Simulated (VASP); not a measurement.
# B17BrN17 (a cell with a defect) in VASP: further runs, part 2 of 2

VASP 6.6.1.

### Step 3. Single point, PBE, collinear spin

The input, INCAR:

```
PREC = Accurate
ENCUT = 520
EDIFF = 1E-7
ISMEAR = 0
SIGMA = 0.01
LREAL = Auto
LASPH = True
NELM = 150
ALGO = Normal
ISIF = 2
LWAVE = False
LCHARG = True
ISPIN = 2
MAGMOM = 0 0.01 0 0 0 0 0 0.01 0 0 0.01 0 0 0 0 0 0.01 0.01 0 0.03 0 0 0 0 0.24 0 0.03 0 0.01 0 0.11 0 0.01 0 0.11
LORBIT = 11
NUPDOWN = 1.0
GGA = PE
LELF = True
LVHAR = True
NBANDS = 98
```

The input, KPOINTS:

```
Automatic mesh
0
Gamma
  1 1 1
  0.25 0.25 0.25
```

The input, POSCAR:

```
B17BrN17
1.0
    7.4650312844      0.0000000000      0.0000000000
   -3.7325156422      6.4649067324      0.0000000000
    0.0000000000      0.0000000000      6.4954828762
B N Br
17 17 1
Direct
    0.0151274036      0.1766277451      0.2491781462
    0.2984408562      0.1498620788      0.7806275751
    0.0153605066      0.5103166673      0.2490240341
    0.3172720822      0.4931872784      0.7606277389
    0.0147598030      0.8427926936      0.2500190009
    0.3248435380      0.8281277863      0.7450608781
    0.3483865022      0.1768708491      0.2638189338
    0.6756232602      0.1521493597      0.7361974634
    0.3489039884      0.5104560636      0.2596031140
    0.3483305084      0.8430789100      0.2544234528
    0.6547369653      0.8175920960      0.7539462990
    0.6823202731      0.1767162803      0.2547730801
    0.9859840014      0.1502361688      0.7292528084
    0.6825769162      0.5106873608      0.2636946037
    0.9962593229      0.4966240775      0.7051374446
    0.6817108957      0.8428672156      0.2509353462
    0.9859869697      0.8157074413      0.7276506450
    0.2029559610      0.2672916839      0.7584566595
    0.1259002830      0.0658423772      0.2541884771
    0.2149626459      0.6073347145      0.7325717860
    0.1261209606      0.3992784001      0.2501205932
    0.2122922314      0.9368921519      0.7514606604
    0.1261072432      0.7327408803      0.2469806919
    0.4594451843      0.0660986544      0.2614996071
    0.5286422031      0.6056077470      0.7908898106
    0.4593835687      0.3994491464      0.2713826128
    0.5481166751      0.9368762357      0.7439165056
    0.4591779821      0.7327914900      0.2572873280
    0.8869985789      0.2681246458      0.7035242415
    0.7925166907      0.0656485469      0.2447709981
    0.8927609421      0.6049859431      0.6884324618
    0.7927413936      0.3989843724      0.2540495875
    0.8762529527      0.9290068180      0.7385752184
    0.7923916223      0.7324292547      0.2504026897
    0.5892466802      0.3454476970      0.8165853731
```

Potentials or basis: VASP PAW PBE potentials, release 64 (B, N, Br).

Command:

```sh
$ cat potpaw_PBE.64/B/POTCAR potpaw_PBE.64/N/POTCAR potpaw_PBE.64/Br/POTCAR > POTCAR
$ mpirun -np 1 vasp_std > vasp.out
```

OUTCAR:

```text
PREC = Accurate
   ENCUT = 520
   EDIFF = 1E-7
   ISMEAR = 0
   LREAL = Auto
   LASPH = True
   NELM = 150
   ISIF = 2
   ISPIN = 2
   LORBIT = 11
   NUPDOWN = 1.0
   GGA = PE

 ion  position               nearest neighbor table
   1  0.015  0.177  0.249-  19 1.43  21 1.44  30 1.44
   2  0.298  0.150  0.781-  18 1.39  22 1.40  35 1.93
   3  0.015  0.510  0.249-  21 1.43  23 1.44  32 1.44
   4  0.317  0.493  0.761-  25 1.38  20 1.41  18 1.46
   5  0.015  0.843  0.250-  23 1.43  34 1.44  19 1.44
   6  0.325  0.828  0.745-  20 1.43  22 1.43  27 1.44
[... 26 lines left out ...]
  33  0.876  0.929  0.739-  13 1.43  11 1.44  17 1.44
  34  0.792  0.732  0.250-  16 1.43  14 1.44   5 1.44
  35  0.589  0.345  0.817-   8 1.92   2 1.93  25 2.21  31 2.28

  LATTYP: Found a hexagonal cell.
 ALAT       =     7.4650312844
 C/A-ratio  =     0.8701213202

  Lattice vectors:

 A1 = (   7.4650312844,   0.0000000000,   0.0000000000)
 A2 = (  -3.7325156422,   6.4649067324,   0.0000000000)
 A3 = (   0.0000000000,   0.0000000000,   6.4954828762)

Analysis of symmetry for initial positions (statically):
=====================================================================
 Subroutine PRICEL returns:
 Original cell was already a primitive cell.

 Routine SETGRP: Setting up the symmetry group for a
 hexagonal supercell.

 Subroutine GETGRP returns: Found  1 space group operations
 (whereof  1 operations were pure point group operations)
 out of a pool of 24 trial point group operations.

The static configuration has the point symmetry C_1 .

Analysis of symmetry for dynamics (positions and initial velocities):
[... 229 lines left out ...]
 k-point     1 :       0.2500    0.2500    0.2500
  band No.  band energies     occupation
      1     -15.0403      1.00000
      2     -14.6248      1.00000
      3     -14.4227      1.00000
      4     -14.3012      1.00000
      5     -14.0835      1.00000
      6     -14.0632      1.00000
[... 505 lines left out ...]
     82       9.4696      0.00000
     83       9.6425      0.00000
 Fermi energy:         3.2892387521

 spin component 2

 k-point     1 :       0.2500    0.2500    0.2500
  band No.  band energies     occupation
      1     -14.9638      1.00000
      2     -14.6137      1.00000
      3     -14.3724      1.00000
      4     -14.2372      1.00000
      5     -14.0705      1.00000
      6     -14.0321      1.00000
[... 505 lines left out ...]
     82       9.5207      0.00000
     83       9.6881      0.00000
 [bands above 83 left out]

------------------------ aborting loop because EDIFF is reached ----------------------------------------

  FORCE on cell =-STRESS in cart. coord.  units (eV):
  Direction    XX          YY          ZZ          XY          YZ          ZX
  --------------------------------------------------------------------------------------
  -------------------------------------------------------------------------------------
  Total       46.1301557     23.1224520      9.4699975     -2.0862867      0.2759960      0.0268112
  in kB      235.7708803    118.1786792     48.4010865    -10.6629957      1.4106136      0.1370319
  external PRESSURE =     134.1168820 kB  Pullay stress =       0.0000000 kB

 VOLUME and BASIS-vectors are now :
 -----------------------------------------------------------------------------
  energy-cutoff  :      520.00
  volume of cell :      313.48
      direct lattice vectors                 reciprocal lattice vectors
     7.465031284  0.000000000  0.000000000     0.133957911  0.077340636  0.000000000
    -3.732515642  6.464906732  0.000000000     0.000000000  0.154681273  0.000000000
     0.000000000  0.000000000  6.495482876     0.000000000  0.000000000  0.153953142

 POSITION                                       TOTAL-FORCE (eV/Angst)
 -----------------------------------------------------------------------------------
     -0.54634      1.14188      1.61853        -0.178713      0.109336     -0.007899
      1.66851      0.96884      5.07055         0.062247      0.185145     -0.080392
     -1.79010      3.29915      1.61753        -0.175471      0.077000     -0.017222
      0.52762      3.18841      4.94064         0.362970      0.077363      0.104014
     -3.03555      5.44858      1.62399        -0.185900      0.111003     -0.015718
     -0.66603      5.35377      4.83953         0.345947     -0.036264      0.002659
[... 27 lines left out ...]
      3.18142      4.73509      1.62649         0.201570     -0.099589      0.026728
      3.10936      2.23329      5.30412        -0.173525     -0.027812      0.004532
 -----------------------------------------------------------------------------------
    total drift:                                0.009634     -0.003159      0.001695

  FREE ENERGIE OF THE ION-ELECTRON SYSTEM (eV)
  ---------------------------------------------------
  free  energy   TOTEN  =      -292.5129168823 eV

  energy  without entropy=     -292.5129168823  energy(sigma->0) =     -292.51291688

 total charge

# of ion       s       p       d       tot
------------------------------------------
    1        0.757   1.452   0.000   2.209
    2        0.766   1.425   0.000   2.191
    3        0.757   1.451   0.000   2.207
    4        0.773   1.515   0.000   2.288
    5        0.756   1.449   0.000   2.206
    6        0.756   1.448   0.000   2.204
[... 27 lines left out ...]
   34        1.232   2.810   0.000   4.042
   35        1.643   3.169   0.182   4.994
--------------------------------------------------
tot         35.596  75.454   0.182 111.231

 magnetization (x)

# of ion       s       p       d       tot
------------------------------------------
    1       -0.000  -0.000   0.000  -0.000
    2        0.004   0.009   0.000   0.014
    3       -0.000  -0.000   0.000  -0.000
    4       -0.002  -0.000   0.000  -0.002
    5       -0.000  -0.000   0.000  -0.000
    6        0.000   0.000   0.000   0.001
[... 27 lines left out ...]
   34       -0.000   0.000   0.000   0.000
   35        0.043   0.104   0.015   0.161
--------------------------------------------------
tot          0.107   0.651   0.015   0.773
```

OSZICAR:

```text
N       E                     dE             d eps       ncg     rms          rms(c)
DAV:   1     0.721825608461E+03    0.72183E+03   -0.73304E+04  2376   0.137E+03
DAV:   2    -0.262099501431E+03   -0.98393E+03   -0.93307E+03  2888   0.321E+02
DAV:   3    -0.325180381444E+03   -0.63081E+02   -0.62391E+02  2840   0.825E+01
[... 11 lines left out ...]
DAV:  15    -0.292512909386E+03   -0.11293E-04   -0.63087E-05  2776   0.284E-02    0.182E-02
DAV:  16    -0.292512914688E+03   -0.53012E-05   -0.31131E-05  2648   0.147E-02    0.102E-02
DAV:  17    -0.292512916276E+03   -0.15884E-05   -0.68521E-06  2792   0.852E-03    0.387E-03
DAV:  18    -0.292512916827E+03   -0.55102E-06   -0.12431E-06  2616   0.441E-03    0.161E-03
DAV:  19    -0.292512916882E+03   -0.55257E-07   -0.23421E-07  2168   0.165E-03
   1 F= -.29251292E+03 E0= -.29251292E+03  d E =-.200614E-22  mag=     1.0000
```

It took 15 min on 1 thread of Intel Xeon Platinum 8259CL at 2.50GHz (Skylake/Cascade Lake), shared host; peak memory 0.63 GiB.

What came out:

- Free energy: -292.5129 eV
- Pressure: 13.4 GPa
- Largest force: 0.450 eV/Å
- Net moment: 1.00 μB per cell
- Site moments: B -0.00, +0.01, +0.00, +0.03 (each value once); N +0.01, +0.00, +0.03, +0.25, +0.02, +0.20 (each value once); Br +0.16 μB
- Valence electrons inside the program's atomic spheres: B 2.21, 2.19, 2.29, 2.20, 2.27 (each value once); N 4.07, 4.04, 4.06, 4.03, 3.94, 3.95 (each value once); Br 4.99

Forces on the atoms (eV/Å):
```
B   -0.179  0.109 -0.008
B    0.062  0.185 -0.080
B   -0.175  0.077 -0.017
B    0.363  0.077  0.104
B   -0.186  0.111 -0.016
B    0.346 -0.036  0.003
B   -0.153  0.115  0.016
B    0.022 -0.184  0.003
B   -0.179  0.108 -0.016
B   -0.149  0.096  0.001
B   -0.044 -0.317  0.070
B   -0.168  0.098 -0.001
B    0.224 -0.061  0.048
B   -0.174  0.091 -0.013
B    0.306 -0.267  0.039
B   -0.198  0.097  0.011
B   -0.103  0.252  0.035
N   -0.123 -0.038 -0.060
N    0.170 -0.112  0.000
N   -0.429  0.115 -0.073
N    0.173 -0.096  0.006
N   -0.134 -0.020  0.032
N    0.177 -0.093  0.000
N    0.150 -0.101 -0.019
N   -0.014  0.015 -0.054
N    0.179 -0.126 -0.016
N   -0.233  0.127 -0.008
N    0.181 -0.094  0.003
N   -0.118  0.191  0.030
N    0.174 -0.094  0.005
N    0.078 -0.082 -0.042
N    0.174 -0.067  0.012
N   -0.045  0.053 -0.024
N    0.202 -0.100  0.027
Br  -0.174 -0.028  0.005
```

Stress tensor (GPa, compression positive):
```
23.58 -1.07  0.01
-1.07 11.82  0.14
 0.01  0.14  4.84
```

Caveat: the k points lie up to 0.49 Å⁻¹ apart; the total moment is fixed, so each spin has its own Fermi level and the state may be an excited one.
